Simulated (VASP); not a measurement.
**MnAs with PBE + D3(BJ) + U: from relaxation to properties**

What structure and properties does PBE + D3(BJ) + U give MnAs, and how near are they to the measured ones? The steps: relaxing cell and atoms (PBE + D3(BJ) + U), second relaxation, density, ELF and potential (PBE + D3(BJ) + U), band structure (PBE + D3(BJ) + U), density of states (PBE + D3(BJ) + U), optical spectrum (PBE + D3(BJ) + U) and electric field gradients (PBE + D3(BJ) + U). The start is a cell from a database of measured crystal structures.

Program: VASP 6.6.1. Level of theory: PBE with D3(BJ), DFT+U (Mn d 3 eV), spin-polarised from a ferromagnetic start; plane waves and PAW (Mn_pv, As). Results are calculated unless marked as measured.

Experimental background.

For MnAs, hexagonal NiAs-type (alpha) (phase-pure powder from solid-state synthesis, 298 K), “Local Symmetry Deviation from the Average Structure of MnAs Revealed by Pair Distribution Function” (2024, pmc:11337163) gives, by synchrotron powder XRD, Rietveld: lattice constant a (a of hexagonal cell) 3.72132 ± 3e-05 Å [room-temperature average structure; PDF shows local orthorhombic distortion]; lattice constant c (c of hexagonal cell) 5.70548 ± 2e-05 Å [room-temperature average structure; PDF shows local orthorhombic distortion].

“Tunable Second-Order Structural Transition in As-Deficient MnAs” (2024, arxiv:2408.07781) quotes from earlier work for MnAs, hexagonal NiAs-type (stoichiometric single crystal from earlier work, 0 K): moment of Mn (saturation moment per Mn at 0 K, earlier single crystal) 3.4 ± 0.03 μB [literature value quoted from ref. [15]; 0 K value is necessarily extrapolated].

The database entry behind the starting cell differs from later determinations by our own check (0.1 to 0.3 % short, probably kX units), so it need not match the best structure at ambient conditions.

## Step 1: Set-up

Before any relaxation, the start is as follows. Symmetry: P6_3/mmc, No. 194, hexagonal system. Conventional cell: a = 3.710 Å, b = 3.710 Å, c = 5.691 Å, α = 90.00°, β = 90.00°, γ = 120.00°. Nearest to Mn lie 6 As at 2.57 Å and 2 Mn at 2.85 Å. Nearest to As lie 6 Mn at 2.57 Å. Farther neighbours are not listed.

Coordinates:

```cif
data_structure
_symmetry_space_group_name_H-M 'P 1'
_symmetry_Int_Tables_number 1
_cell_length_a 3.7100
_cell_length_b 3.7100
_cell_length_c 5.6910
_cell_angle_alpha 90.000
_cell_angle_beta 90.000
_cell_angle_gamma 120.000
_cell_volume 67.84
loop_
_atom_site_label
_atom_site_type_symbol
_atom_site_fract_x
_atom_site_fract_y
_atom_site_fract_z
_atom_site_occupancy
Mn1 Mn 0.00000 0.00000 0.00000 1
Mn2 Mn 0.00000 0.00000 0.50000 1
As3 As 0.33333 0.66667 0.25000 1
As4 As 0.66667 0.33333 0.75000 1
```

## Step 2: Relaxing cell and atoms (PBE + D3(BJ) + U)

Properties are meant for the cell that this level of theory prefers, so cell and atoms are relaxed first (ISIF = 3) until forces and stress are small; EDIFFG sets the threshold. PBE, the usual starting point, adds the gradient of the density. A dispersion term adds the long-range attraction that semilocal functionals lack. D3 with Becke-Johnson damping keeps a finite attraction at short range. A Hubbard U penalises fractional filling of the localised shell, which semilocal functionals favour.

Input file INCAR:

```
SYSTEM = MnAs
PREC = Accurate
ENCUT = 400
EDIFF = 1E-06
NELM = 100
ISMEAR = 0
SIGMA = 0.05
LREAL = .FALSE.
ALGO = Normal
GGA = PE
IVDW = 12
NBANDS = 26
ISPIN = 2
MAGMOM = 4 4 0 0
LDAU = .TRUE.
LDAUTYPE = 2
LDAUL = 2 -1
LDAUU = 3 0
LDAUJ = 0 0
LDAUPRINT = 1
LASPH = .TRUE.
LMAXMIX = 4
LORBIT = 11
LWAVE = .FALSE.
LCHARG = .FALSE.
KPAR = 4
IBRION = 2
NSW = 60
ISIF = 3
EDIFFG = -0.01
```

Input file POSCAR:

```
MnAs
1.0
    3.7100000000      0.0000000000      0.0000000000
   -1.8550000000      3.2129542480      0.0000000000
    0.0000000000      0.0000000000      5.6910000000
Mn As
2 2
Direct
    0.0000000000      0.0000000000      0.0000000000
    0.0000000000      0.0000000000      0.5000000000
    0.3333333333      0.6666666667      0.2500000000
    0.6666666667      0.3333333333      0.7500000000
```

Input file KPOINTS:

```
Automatic mesh
0
Gamma
6 6 4
0 0 0
```

Potentials, in the order of the species: Mn_pv and As (PBE family, release 64).

Started as:

```console
$ mpirun -np 4 vasp_std
```

The log of the run:

```text
[banner, memory and clock lines left out]
running    4 mpi-ranks, on    1 nodes
 distrk:  each k-point on    1 cores,    4 groups
 distr:  one band on    1 cores,    1 groups

 POSCAR found type information on POSCAR MnAs
 POSCAR found :  2 types and       4 ions
 LDA part: xc-table for (Slater+PW92), standard interpolation
 POSCAR, INCAR and KPOINTS ok, starting setup
 FFT: planning ... GRIDC
 FFT: planning ... GRID_SOFT
 FFT: planning ... GRID
 WAVECAR not read
 entering main loop
       N       E                     dE             d eps       ncg     rms          rms(c)
DAV:   1     0.299132865510E+03    0.29913E+03   -0.17820E+04  2448   0.125E+03
DAV:   2    -0.739962933811E+01   -0.30653E+03   -0.29358E+03  2238   0.368E+02
DAV:   3    -0.251599126856E+02   -0.17760E+02   -0.17262E+02  2532   0.944E+01
DAV:   4    -0.255670188266E+02   -0.40711E+00   -0.40523E+00  2446   0.131E+01
DAV:   5    -0.255717798155E+02   -0.47610E-02   -0.47592E-02  2430   0.170E+00    0.162E+01
DAV:   6    -0.253396119794E+02    0.23217E+00   -0.27541E+01  2344   0.559E+01    0.181E+01
DAV:   7    -0.245769579318E+02    0.76265E+00   -0.55870E+00  2300   0.281E+01    0.728E+00
DAV:   8    -0.246584151905E+02   -0.81457E-01   -0.42676E-01  2538   0.462E+00    0.421E+00
DAV:   9    -0.246264839655E+02    0.31931E-01   -0.77640E-02  2484   0.263E+00    0.148E+00
DAV:  10    -0.246488380090E+02   -0.22354E-01   -0.22525E-02  2470   0.160E+00    0.529E-01
DAV:  11    -0.246514421192E+02   -0.26041E-02   -0.45872E-03  2522   0.510E-01    0.139E-01
DAV:  12    -0.246516557968E+02   -0.21368E-03   -0.64732E-04  2280   0.212E-01    0.650E-02
DAV:  13    -0.246516883253E+02   -0.32528E-04   -0.78322E-05  2592   0.631E-02    0.341E-02
DAV:  14    -0.246516905585E+02   -0.22332E-05   -0.10521E-05  2350   0.288E-02    0.250E-02
DAV:  15    -0.246516939141E+02   -0.33556E-05   -0.59786E-06  2174   0.237E-02    0.423E-03
DAV:  16    -0.246516931914E+02    0.72269E-06   -0.12515E-06  1358   0.754E-03
   1 F= -.26136003E+02 E0= -.26134572E+02  d E =-.261360E+02  mag=     7.5726
 curvature:   0.00 expect dE= 0.000E+00 dE for cont linesearch  0.000E+00
 trial: gam= 0.00000 g(F)=  0.626E-46 g(S)=  0.165E+00 ort = 0.000E+00 (trialstep = 0.100E+01)
 search vector abs. value=  0.165E+00
 bond charge predicted
       N       E                     dE             d eps       ncg     rms          rms(c)
DAV:   1    -0.285105581167E+02   -0.38589E+01   -0.50878E+01  2258   0.887E+01    0.199E+01
DAV:   2    -0.267455521023E+02    0.17650E+01   -0.34249E+01  2396   0.673E+01    0.224E+01
DAV:   3    -0.249986761608E+02    0.17469E+01   -0.42668E+00  2368   0.225E+01    0.469E+00
DAV:   4    -0.248893746402E+02    0.10930E+00   -0.85021E-01  2526   0.656E+00    0.193E+00
DAV:   5    -0.248408888216E+02    0.48486E-01   -0.35898E-01  2380   0.274E+00    0.128E+00
DAV:   6    -0.248510829025E+02   -0.10194E-01   -0.26312E-02  2290   0.130E+00    0.649E-01
DAV:   7    -0.248520188110E+02   -0.93591E-03   -0.39426E-03  2534   0.459E-01    0.307E-01
DAV:   8    -0.248520882100E+02   -0.69399E-04   -0.14887E-03  2518   0.219E-01    0.115E-01
DAV:   9    -0.248521994073E+02   -0.11120E-03   -0.30645E-04  2488   0.136E-01    0.542E-02
DAV:  10    -0.248522191581E+02   -0.19751E-04   -0.68303E-05  2312   0.727E-02    0.277E-02
DAV:  11    -0.248522231085E+02   -0.39504E-05   -0.11924E-05  2446   0.206E-02    0.111E-02
DAV:  12    -0.248522247594E+02   -0.16509E-05   -0.15246E-06  1550   0.727E-03    0.285E-03
DAV:  13    -0.248522249430E+02   -0.18365E-06   -0.93674E-08  1112   0.242E-03
   2 F= -.26225694E+02 E0= -.26224957E+02  d E =-.896911E-01  mag=     7.9529
[...]
3 F= -.26225694E+02 E0= -.26224958E+02  d E =-.896911E-01  mag=     7.9533
[...]
4 F= -.26232193E+02 E0= -.26231537E+02  d E =-.649974E-02  mag=     7.9789
[...]
5 F= -.26234683E+02 E0= -.26234114E+02  d E =-.898932E-02  mag=     7.9986
[...]
6 F= -.26234894E+02 E0= -.26234318E+02  d E =-.919995E-02  mag=     7.9968
[...]
7 F= -.26235047E+02 E0= -.26234389E+02  d E =-.153750E-03  mag=     7.9890
 trial-energy change:   -0.000154  1 .order   -0.000190   -0.000769    0.000389
 step:   0.7657(harm=  0.8202)  dis= 0.00000  next Energy=   -26.235123 (dE=-0.230E-03)
 bond charge predicted
       N       E                     dE             d eps       ncg     rms          rms(c)
DAV:   1    -0.248650378691E+02   -0.60557E-02   -0.42017E-02  2306   0.247E+00    0.518E-01
DAV:   2    -0.248625806842E+02    0.24572E-02   -0.14671E-02  2334   0.158E+00    0.528E-01
DAV:   3    -0.248622926145E+02    0.28807E-03   -0.82289E-04  2310   0.364E-01    0.824E-02
DAV:   4    -0.248621991155E+02    0.93499E-04   -0.25089E-04  2592   0.131E-01    0.486E-02
DAV:   5    -0.248621767742E+02    0.22341E-04   -0.12566E-04  2284   0.772E-02    0.197E-02
DAV:   6    -0.248621768685E+02   -0.94326E-07   -0.48842E-06  2242   0.148E-02
   8 F= -.26235126E+02 E0= -.26234503E+02  d E =-.231987E-03  mag=     7.9923
 curvature:  -0.40 expect dE=-0.903E-05 dE for cont linesearch -0.903E-05
 trial: gam=-0.15311 g(F)=  0.829E-47 g(S)=  0.223E-04 ort = 0.118E-03 (trialstep = 0.114E+01)
 search vector abs. value=  0.807E-06
 reached required accuracy - stopping structural energy minimisation
```

Run time: 69 s. Hardware: 4 MPI ranks of Intel Xeon Platinum 8259CL at 2.50GHz (Skylake/Cascade Lake), shared host; peak memory 0.86 GiB; 4.5 min of CPU time.

The logs omit lines about the potential files and the build; timing stands in the text.

OUTCAR, selected parts (step 2):

```text
ion  position               nearest neighbor table
   1  0.000  0.000  0.000-   3 2.57   4 2.57   3 2.57   4 2.57   4 2.57   3 2.57   2 2.85   2 2.85

  LATTYP: Found a hexagonal cell.
 ALAT       =     3.7100000000
 C/A-ratio  =     1.5339622642

 Subroutine GETGRP returns: Found 24 space group operations
 (whereof 12 operations were pure point group operations)

The static configuration has the point symmetry D_3d.
 The point group associated with its full space group is D_6h.

 Found     21 irreducible k-points:

   k-points           NKPTS =     21   k-points in BZ     NKDIM =     21   number of bands    NBANDS=     26

   dimension x,y,z NGX =    24 NGY =   24 NGZ =   40
   dimension x,y,z NGXF=    48 NGYF=   48 NGZF=   80

   ENCUT  =  400.0 eV  29.40 Ry    5.42 a.u.   6.05  6.05  9.28*2*pi/ulx,y,z

   NELECT =      36.0000    total number of electrons

 k-points in reciprocal lattice and weights: Automatic mesh
   0.00000000  0.00000000  0.00000000       0.007
   0.16666667  0.00000000  0.00000000       0.042
   0.33333333 -0.00000000  0.00000000       0.042
   0.50000000  0.00000000  0.00000000       0.021
   0.16666667  0.16666667  0.00000000       0.042
   0.33333333  0.16666667  0.00000000       0.083
   0.33333333  0.33333333  0.00000000       0.014
   0.00000000  0.00000000  0.25000000       0.014
   0.16666667  0.00000000  0.25000000       0.083
[...]
0.33333333  0.16666667  0.50000000       0.083
   0.33333333  0.33333333  0.50000000       0.014

 Edisp (eV)   -1.37606

atom =   1  type =  1  l = 2

 onsite density matrix

spin component  1

  0.9043 -0.0000  0.0000  0.0213 -0.0000
 -0.0000  0.8860 -0.0000 -0.0000  0.0213
  0.0000 -0.0000  0.9204 -0.0000 -0.0000
  0.0213 -0.0000 -0.0000  0.8860  0.0000
 -0.0000  0.0213 -0.0000  0.0000  0.9043

spin component  2

  0.0762  0.0000 -0.0000 -0.0639 -0.0000
  0.0000  0.1190  0.0000  0.0000 -0.0639
 -0.0000  0.0000  0.0529  0.0000 -0.0000
 -0.0639  0.0000  0.0000  0.1190 -0.0000
 -0.0000 -0.0639 -0.0000 -0.0000  0.0762

 occupancies and eigenvectors

  o =  0.0302  v =  0.0000  0.0000  0.0000  0.0000  0.0000  0.0000 -0.5843 -0.0000  0.0000 -0.8115      0.0000  0.0000  0.0000  0.0000  0.0000  0.0000  0.0000  0.0000  0.0000  0.0000
  o =  0.0302  v =  0.0000  0.0000  0.0000  0.0000  0.0000 -0.8115 -0.0000 -0.0000 -0.5843 -0.0000      0.0000  0.0000  0.0000  0.0000  0.0000  0.0000  0.0000  0.0000  0.0000  0.0000
  o =  0.0529  v =  0.0000  0.0000  0.0000  0.0000  0.0000 -0.0000  0.0000 -1.0000  0.0000  0.0000      0.0000  0.0000  0.0000  0.0000  0.0000  0.0000  0.0000  0.0000  0.0000  0.0000
  o =  0.1650  v =  0.0000  0.0000  0.0000  0.0000  0.0000 -0.0000  0.8115  0.0000  0.0000 -0.5843      0.0000  0.0000  0.0000  0.0000  0.0000  0.0000  0.0000  0.0000  0.0000  0.0000
  o =  0.1650  v =  0.0000  0.0000  0.0000  0.0000  0.0000 -0.5843 -0.0000 -0.0000  0.8115  0.0000      0.0000  0.0000  0.0000  0.0000  0.0000  0.0000  0.0000  0.0000  0.0000  0.0000
  o =  0.8719  v =  0.0000  0.8347 -0.0000 -0.0000 -0.5507  0.0000  0.0000  0.0000  0.0000  0.0000      0.0000  0.0000  0.0000  0.0000  0.0000  0.0000  0.0000  0.0000  0.0000  0.0000
  o =  0.8719  v = -0.5507  0.0000 -0.0000  0.8347 -0.0000  0.0000  0.0000  0.0000  0.0000  0.0000      0.0000  0.0000  0.0000  0.0000  0.0000  0.0000  0.0000  0.0000  0.0000  0.0000
  o =  0.9184  v = -0.0000  0.5507  0.0000 -0.0000  0.8347  0.0000  0.0000  0.0000  0.0000  0.0000      0.0000  0.0000  0.0000  0.0000  0.0000  0.0000  0.0000  0.0000  0.0000  0.0000
  o =  0.9184  v =  0.8347  0.0000  0.0000  0.5507  0.0000  0.0000  0.0000  0.0000  0.0000  0.0000      0.0000  0.0000  0.0000  0.0000  0.0000  0.0000  0.0000  0.0000  0.0000  0.0000
  o =  0.9204  v = -0.0000 -0.0000  1.0000 -0.0000 -0.0000  0.0000  0.0000  0.0000  0.0000  0.0000      0.0000  0.0000  0.0000  0.0000  0.0000  0.0000  0.0000  0.0000  0.0000  0.0000

atom =   2  type =  1  l = 2

 onsite density matrix

spin component  1

  0.9043  0.0000  0.0000 -0.0213 -0.0000
  0.0000  0.8860  0.0000  0.0000 -0.0213
  0.0000  0.0000  0.9204 -0.0000 -0.0000
 -0.0213  0.0000 -0.0000  0.8860  0.0000
 -0.0000 -0.0213 -0.0000  0.0000  0.9043

spin component  2

  0.0762 -0.0000  0.0000  0.0639  0.0000
 -0.0000  0.1190 -0.0000 -0.0000  0.0639
  0.0000 -0.0000  0.0529  0.0000 -0.0000
  0.0639 -0.0000  0.0000  0.1190 -0.0000
  0.0000  0.0639 -0.0000 -0.0000  0.0762

 occupancies and eigenvectors

  o =  0.0302  v =  0.0000  0.0000  0.0000  0.0000  0.0000 -0.0000 -0.5843  0.0000  0.0000  0.8115      0.0000  0.0000  0.0000  0.0000  0.0000  0.0000  0.0000  0.0000  0.0000  0.0000
  o =  0.0302  v =  0.0000  0.0000  0.0000  0.0000  0.0000  0.8115 -0.0000  0.0000 -0.5843  0.0000      0.0000  0.0000  0.0000  0.0000  0.0000  0.0000  0.0000  0.0000  0.0000  0.0000
  o =  0.0529  v =  0.0000  0.0000  0.0000  0.0000  0.0000 -0.0000  0.0000  1.0000  0.0000 -0.0000      0.0000  0.0000  0.0000  0.0000  0.0000  0.0000  0.0000  0.0000  0.0000  0.0000
  o =  0.1650  v =  0.0000  0.0000  0.0000  0.0000  0.0000  0.0000  0.8115 -0.0000  0.0000  0.5843      0.0000  0.0000  0.0000  0.0000  0.0000  0.0000  0.0000  0.0000  0.0000  0.0000
  o =  0.1650  v =  0.0000  0.0000  0.0000  0.0000  0.0000 -0.5843  0.0000 -0.0000 -0.8115  0.0000      0.0000  0.0000  0.0000  0.0000  0.0000  0.0000  0.0000  0.0000  0.0000  0.0000
  o =  0.8719  v =  0.0000 -0.8347 -0.0000 -0.0000 -0.5507  0.0000  0.0000  0.0000  0.0000  0.0000      0.0000  0.0000  0.0000  0.0000  0.0000  0.0000  0.0000  0.0000  0.0000  0.0000
  o =  0.8719  v = -0.5507  0.0000  0.0000 -0.8347 -0.0000  0.0000  0.0000  0.0000  0.0000  0.0000      0.0000  0.0000  0.0000  0.0000  0.0000  0.0000  0.0000  0.0000  0.0000  0.0000
  o =  0.9184  v =  0.0000 -0.5507  0.0000 -0.0000  0.8347  0.0000  0.0000  0.0000  0.0000  0.0000      0.0000  0.0000  0.0000  0.0000  0.0000  0.0000  0.0000  0.0000  0.0000  0.0000
  o =  0.9184  v = -0.8347 -0.0000 -0.0000  0.5507  0.0000  0.0000  0.0000  0.0000  0.0000  0.0000      0.0000  0.0000  0.0000  0.0000  0.0000  0.0000  0.0000  0.0000  0.0000  0.0000
  o =  0.9204  v =  0.0000 -0.0000 -1.0000 -0.0000  0.0000  0.0000  0.0000  0.0000  0.0000  0.0000      0.0000  0.0000  0.0000  0.0000  0.0000  0.0000  0.0000  0.0000  0.0000  0.0000

 average (electrostatic) potential at core
       1 -69.0759       2 -69.0759       3 -48.2378       4 -48.2378

 E-fermi :   6.2663

 spin component 1
 k-point     1 :       0.0000    0.0000    0.0000
  band No.  band energies     occupation
    ...
     15       1.8347      1.00000
     16       1.8347      1.00000
     17       2.4090      1.00000
     18       2.4090      1.00000
     19       3.4951      1.00000
     20       6.8463      0.00000
     21       6.8463      0.00000
     22       7.3869      0.00000
     23       8.2972      0.00000
     24       8.2972      0.00000
    ...

 k-point     2 :       0.1667    0.0000    0.0000
  band No.  band energies     occupation
    ...
     17       2.3163      1.00000
     18       2.4009      1.00000
     19       3.4732      1.00000
     20       4.8948      1.00000
     21       6.1147      0.99999
     22       6.6838      0.00000
     23       7.5839      0.00000
     24       8.3809      0.00000
     25      11.0043      0.00000
     26      11.7945      0.00000

 k-point     3 :       0.3333   -0.0000    0.0000
  band No.  band energies     occupation
    ...
     18       2.3863      1.00000
     19       3.1288      1.00000
     20       3.3699      1.00000
     21       4.8306      1.00000
     22       4.9591      1.00000
     23       7.0469      0.00000
     24       8.4418      0.00000
     25      10.4708      0.00000
     26      11.1625      0.00000

 k-point     4 :       0.5000    0.0000    0.0000
  band No.  band energies     occupation
    ...
     19       2.5201      1.00000
     20       3.0213      1.00000
     21       3.9573      1.00000
     22       4.3935      1.00000
     23       6.0823      1.00000
     24       8.4583      0.00000
     25      10.3787      0.00000
     26      10.4510      0.00000

 k-point     5 :       0.1667    0.1667    0.0000
  band No.  band energies     occupation
    ...
     17       2.2309      1.00000
     18       2.3816      1.00000
     19       3.4603      1.00000
     20       3.5075      1.00000
     21       4.3056      1.00000
     22       6.8142      0.00000
     23       6.8797      0.00000
     24       7.4598      0.00000
     25      10.6524      0.00000
     26      12.3494      0.00000

 k-point     6 :       0.3333    0.1667    0.0000
  band No.  band energies     occupation
    ...
     18       2.4551      1.00000
     19       2.6370      1.00000
     20       3.2331      1.00000
     21       3.6393      1.00000
     22       5.1895      1.00000
     23       6.3005      0.16664
     24       6.7253      0.00000
     25       9.2858      0.00000
     26      11.9258      0.00000

 Edisp (eV)   -1.37295

  Total      -0.02714    -0.02714    -0.01942    -0.00000     0.00000     0.00000
  in kB      -0.59428    -0.59428    -0.42511    -0.00000     0.00000     0.00000
  external pressure =       -0.54 kB  Pullay stress =        0.00 kB

  energy-cutoff  :      400.00
  volume of cell :       73.18
      direct lattice vectors                 reciprocal lattice vectors
     3.761906213 -0.000000000 -0.000000000     0.265822682  0.153472797 -0.000000000
    -1.880953106  3.257906347  0.000000000     0.000000000  0.306945594 -0.000000000
     0.000000000  0.000000000  5.971021644     0.000000000 -0.000000000  0.167475528

 POSITION                                       TOTAL-FORCE (eV/Angst)
 -----------------------------------------------------------------------------------
      0.00000      0.00000      0.00000         0.000000     -0.000000      0.000000
      0.00000      0.00000      2.98551         0.000000      0.000000      0.000000
     -0.00000      2.17194      1.49276         0.000000      0.000000     -0.000000
      1.88095      1.08597      4.47827        -0.000000     -0.000000      0.000000
 -----------------------------------------------------------------------------------
    total drift:                               -0.000000      0.000000      0.000000

  FREE ENERGIE OF THE ION-ELECTRON SYSTEM (eV)
  ---------------------------------------------------
  free  energy   TOTEN  =       -26.2351255281 eV

  energy  without entropy=      -26.2338806063  energy(sigma->0) =      -26.23450307

 reached required accuracy - stopping structural energy minimisation

 total charge
# of ion       s       p       d       tot
------------------------------------------
    1        0.277   6.230   4.924  11.431
    2        0.277   6.230   4.924  11.431
    3        1.242   1.534   0.032   2.807
    4        1.242   1.534   0.032   2.807
--------------------------------------------------
tot          3.038  15.527   9.910  28.476

 magnetization (x)
# of ion       s       p       d       tot
------------------------------------------
    1        0.049   0.033   4.049   4.131
    2        0.049   0.033   4.049   4.131
    3        0.020  -0.226   0.009  -0.197
    4        0.020  -0.226   0.009  -0.197
--------------------------------------------------
tot          0.137  -0.386   8.117   7.868

[... 6 further parts left out ...]
```

CONTCAR:

```
MnAs
   1.00000000000000
     3.7619062128113976   -0.0000000000000000   -0.0000000000000000
    -1.8809531064056988    3.2579063469072804    0.0000000000000000
     0.0000000000000000    0.0000000000000000    5.9710216440188004
  Mn              As
     2     2
Direct
     0.0000000000000000    0.0000000000000000    0.0000000000000000
     0.0000000000000000    0.0000000000000000    0.5000000000000000
     0.3333333332999970    0.6666666667000030    0.2500000000000000
     0.6666666667000030    0.3333333332999970    0.7500000000000000
```

The magnetic state follows from one typed start and may not be the lowest. The k-mesh is coarse for a metal. A U on the itinerant d states of such a compound is hard to justify; it moves the bands at the Fermi level and favours large moments. The run keeps the 24 symmetry operations of its start, so it cannot find a distortion of lower symmetry.

(Continued in part 2 of 7.)

[Lines on the potential files, build, host, timing and source positions are cut from VASP's logs without a mark.]

[Logs are printed without paths, hosts, clocks, repeated set-up lines and the standing remarks that a program may print on its own settings, such as how far it seeks lower states.]

[Hosts, paths, dates, database ids (printed as entryN), source tags and the programs' standing remarks are cut or masked in the printed files.]

[A measured line is paired with the nearest computed mode of its activity, which favours agreement.]

[In band tables of VASP the shares of atoms and orbitals are scaled to a sum of 1 inside the atoms' spheres.]
